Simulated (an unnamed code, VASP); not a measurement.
# ZrO2 (Cubic zirconia): VASP beside the unnamed code, part 2 of 2

Wanted: the spread between two codes on one cell, functional and k mesh.

VASP 6.6.1 and the unnamed code.

So far. Step 3 (VASP: band structure, PBE): The run ends at a pressure of 2.74 GPa.

The database entry behind the starting cell differs from later determinations by our own check (about 0.5 % short), so it need not match the best structure at ambient conditions.

### 6. VASP: single point, PBE

Level of this step: PBE; plane waves and PAW (Zr_sv_GW, O_GW) (VASP).

With cell and atoms fixed, the geometry can't cause a difference; cores, projectors, grids and the points listed under the comparison can. The cell compared in this pair holds 33.56 Å³, against 32.58 Å³ for the pair before.

The input, INCAR:

```
SYSTEM = ZrO2
PREC = Accurate
ENCUT = 440
EDIFF = 1E-08
NELM = 100
ISMEAR = 0
SIGMA = 0.01
LREAL = .FALSE.
ALGO = Normal
GGA = PE
NBANDS = 18
LASPH = .TRUE.
LORBIT = 11
LWAVE = .TRUE.
LCHARG = .FALSE.
KPAR = 8
```

The input, POSCAR:

```
ZrO2
1.0
    0.0000000000      2.5601006423      2.5601006423
    2.5601006423      0.0000000000      2.5601006423
    2.5601006423      2.5601006423      0.0000000000
Zr O
1 2
Direct
    0.0000000000      0.0000000000      0.0000000000
    0.7500000000      0.7500000000      0.7500000000
    0.2500000000      0.2500000000      0.2500000000
```

The input, KPOINTS:

```
Automatic mesh
0
Gamma
6 6 6
0 0 0
```

The projector-augmented-wave data sets are Zr_sv_GW and O_GW (PBE family, release 64).

The run is started by

```
mpirun -np 8 vasp_std
```

Numbers of over 12 decimals in the logs are rounded to 6 here.

The log of the run:

```text
[banner, memory and clock lines left out]
running    8 mpi-ranks, on    1 nodes
[...]
[... a notice as in an earlier step ...]

 LDA part: xc-table for (Slater+PW92), standard interpolation
 POSCAR, INCAR and KPOINTS ok, starting setup
[...]
entering main loop
       N       E                     dE             d eps       ncg     rms          rms(c)
DAV:   1     0.212942683463E+03    0.21294E+03   -0.12908E+04   576   0.124E+03
DAV:   2    -0.253495563910E+02   -0.23829E+03   -0.22802E+03   814   0.508E+02
DAV:   3    -0.382490360652E+02   -0.12899E+02   -0.12836E+02   804   0.112E+02
DAV:   4    -0.384533081308E+02   -0.20427E+00   -0.20366E+00   816   0.160E+01
[...]
DAV:  15    -0.303468355517E+02    0.58641E-06   -0.47047E-06   844   0.206E-02    0.101E-03
DAV:  16    -0.303468355680E+02   -0.16241E-07   -0.19580E-07   694   0.480E-03    0.380E-04
DAV:  17    -0.303468355653E+02    0.26816E-08   -0.33756E-09   418   0.784E-04
   1 F= -.30346836E+02 E0= -.30346836E+02  d E =-.258277-124
 writing wavefunctions
```

OUTCAR, selected parts (step 6):

```text
  Total       -0.9382206     -0.9382206     -0.9382206      0.0000000      0.0000000     -0.0000000
  in kB      -44.7934443    -44.7934443    -44.7934443      0.0000000      0.0000000     -0.0000000
  external PRESSURE =     -44.7934443 kB  Pullay stress =       0.0000000 kB

 POSITION                                       TOTAL-FORCE (eV/Angst)
 -----------------------------------------------------------------------------------
      0.00000      0.00000      0.00000        -0.000000      0.000000      0.000000
      3.84015      3.84015      3.84015        -0.000000     -0.000000     -0.000000
      1.28005      1.28005      1.28005         0.000000      0.000000      0.000000
 -----------------------------------------------------------------------------------
    total drift:                                0.000000      0.000000      0.000000

  FREE ENERGIE OF THE ION-ELECTRON SYSTEM (eV)
  ---------------------------------------------------
  free  energy   TOTEN  =       -30.3468355653 eV

  energy  without entropy=      -30.3468355653  energy(sigma->0) =      -30.34683557

[... 1 part as in an earlier step ...]

[... 2 further parts left out ...]
[key lines of the parts left out:]
E-fermi :   7.0951
```

The run ends at a pressure of -4.48 GPa.

### 7. The unnamed code: single point, PBE

The same cell, functional, mesh and smearing now go to the unnamed code, which takes its cutoff from its data sets.

The input, input.yaml:

```yaml
crystal:
  lattice:
    - [0.0, 2.5601006423, 2.5601006423]
    - [2.5601006423, 0.0, 2.5601006423]
    - [2.5601006423, 2.5601006423, 0.0]
  atoms:
    - { symbol: Zr, position: [0.0, 0.0, 0.0] }
    - { symbol: O, position: [0.75, 0.75, 0.75] }
    - { symbol: O, position: [0.25, 0.25, 0.25] }
hamiltonian:
  xc: pbe
  pseudopotentials: { kind: paw }
kpoints:
  mp_grid: { grid: [6, 6, 6] }
scf:
  occupations: { method: gaussian, width: 0.01 }
  n_extra_bands: 4
output:
  forces: true
  stress: true
  eigenvalues: true
```

The run is started by

```
dft run input.yaml --threads 2 --pin off --max-ram 4608MiB --backend cpu --events-out ev --progress --plain --runs-dir out
```

The log of the run:

```text
[...]
Crystal: 3 atoms, lattice volume = 33.558 Å³
Basis set: ecut = 420 eV, 645 PW (Γ), exchange–correlation on 50×50×50 points (8 copies of the dense FFT grid, shifted against one another)
Bands: 16, of which v1, the nominal top of the filled ones, is band 12 counted from 1 (11 counted from 0)
Symmetry: 48 space group operations
[...]
k-points: 16 of 216
[...]
--- Band table (eV; the first three rows and the last of 16) ---
  k-point 0: bands = [... 8 lower, 6.7365, 11.3389, 11.3389, 11.3389, 15.1756, 15.1756, 18.3137, 21.0161]
  k-point 1: bands = [... 8 lower, 7.4248, 10.7405, 10.9044, 10.9044, 15.6021, 15.6021, 18.9218, 20.3854]
  k-point 2: bands = [... 8 lower, 8.7553, 9.8072, 10.3623, 10.3623, 15.9094, 15.9094, 18.0436, 20.2105]
  k-point 15: bands = [... 8 lower, 9.1240, 9.9369, 10.4739, 11.7212, 16.0122, 16.4606, 17.7289, 18.3902]
[key lines of the parts left out:]
SCF converged after 6 iterations
Free energy (F): -5323.820046 eV
Fermi energy:    13.520630 eV
P = ⅓ Tr σ = -0.5999 GPa (-5.999 kbar)
```

Run time: 0.92 s. Hardware: 2 threads of Arm Neoverse N1, shared host; peak memory 0.27 GiB.

The run ends at a pressure of -0.60 GPa.

### 8. Comparison

Compared:

| quantity | unnamed code | VASP | difference |
| --- | --- | --- | --- |
| gap on the k mesh (eV) | 3.310 | 3.312 | -0.002 |

Not compared: the pressure (VASP's GW data sets at this cutoff don't carry it). A gap on the mesh is an upper bound, since the band edges may lie between its points.

### 9. Further runs

Further runs change the set-up of one program: the unnamed code's method, potentials or start, or VASP's data sets, cutoff or form of LDA. The table gives the unnamed code less VASP for each quantity, since a change that brings one quantity closer may part another.

| run | gap on the k mesh (eV) |
| --- | --- |
| as above | -0.0025 |
| unnamed code's all-electron LAPW method | -0.0034 |
| unnamed code's larger PAW set (cutoff 900 eV) | -0.0035 |
| norm-conserving potentials (cutoff 1240 eV) | 2.3e-4 |

Wall times of the further runs, in the table's order: the unnamed code 8.2 s, the unnamed code 2.3 s and the unnamed code 2.7 s, on 2 threads of Arm Neoverse N1, shared host.

### 10. Summary of results

```yaml
difference_in_gap_over_the_path_points_band_structure_pbe: -0.0020 eV
difference_in_gap_on_the_k_mesh_single_point_pbe: -0.0025 eV
```

In words: The difference in gap on the k mesh is -0.0025 eV (single point, PBE), within the 0.08 eV picked in this series as the mark of a large difference. Band structure, PBE, the unnamed code's all-electron LAPW method: the difference in gap over the path points goes from -0.0020 to -0.0038 eV. Band structure, PBE, the unnamed code's larger PAW set (cutoff 900 eV): the difference in gap over the path points goes from -0.0020 to -0.0039 eV. Band structure, PBE, norm-conserving potentials (cutoff 1240 eV): the difference in gap over the path points goes from -0.0020 to -2.0e-4 eV. Single point, PBE, the unnamed code's all-electron LAPW method: the difference in gap on the k mesh goes from -0.0025 to -0.0034 eV. Single point, PBE, the unnamed code's larger PAW set (cutoff 900 eV): the difference in gap on the k mesh goes from -0.0025 to -0.0035 eV. 1 further run of this series is not shown here. How closely two codes agree says nothing of how well the functional describes the real material.

[Lines on the potential files, build, host, timing and source positions are cut from VASP's logs without a mark.]

[Logs are printed without paths, hosts, clocks, repeated set-up lines and the standing remarks that a program may print on its own settings, such as how far it seeks lower states.]

[Hosts, paths, dates, database ids (printed as entryN), source tags and the programs' standing remarks are cut or masked in the printed files.]
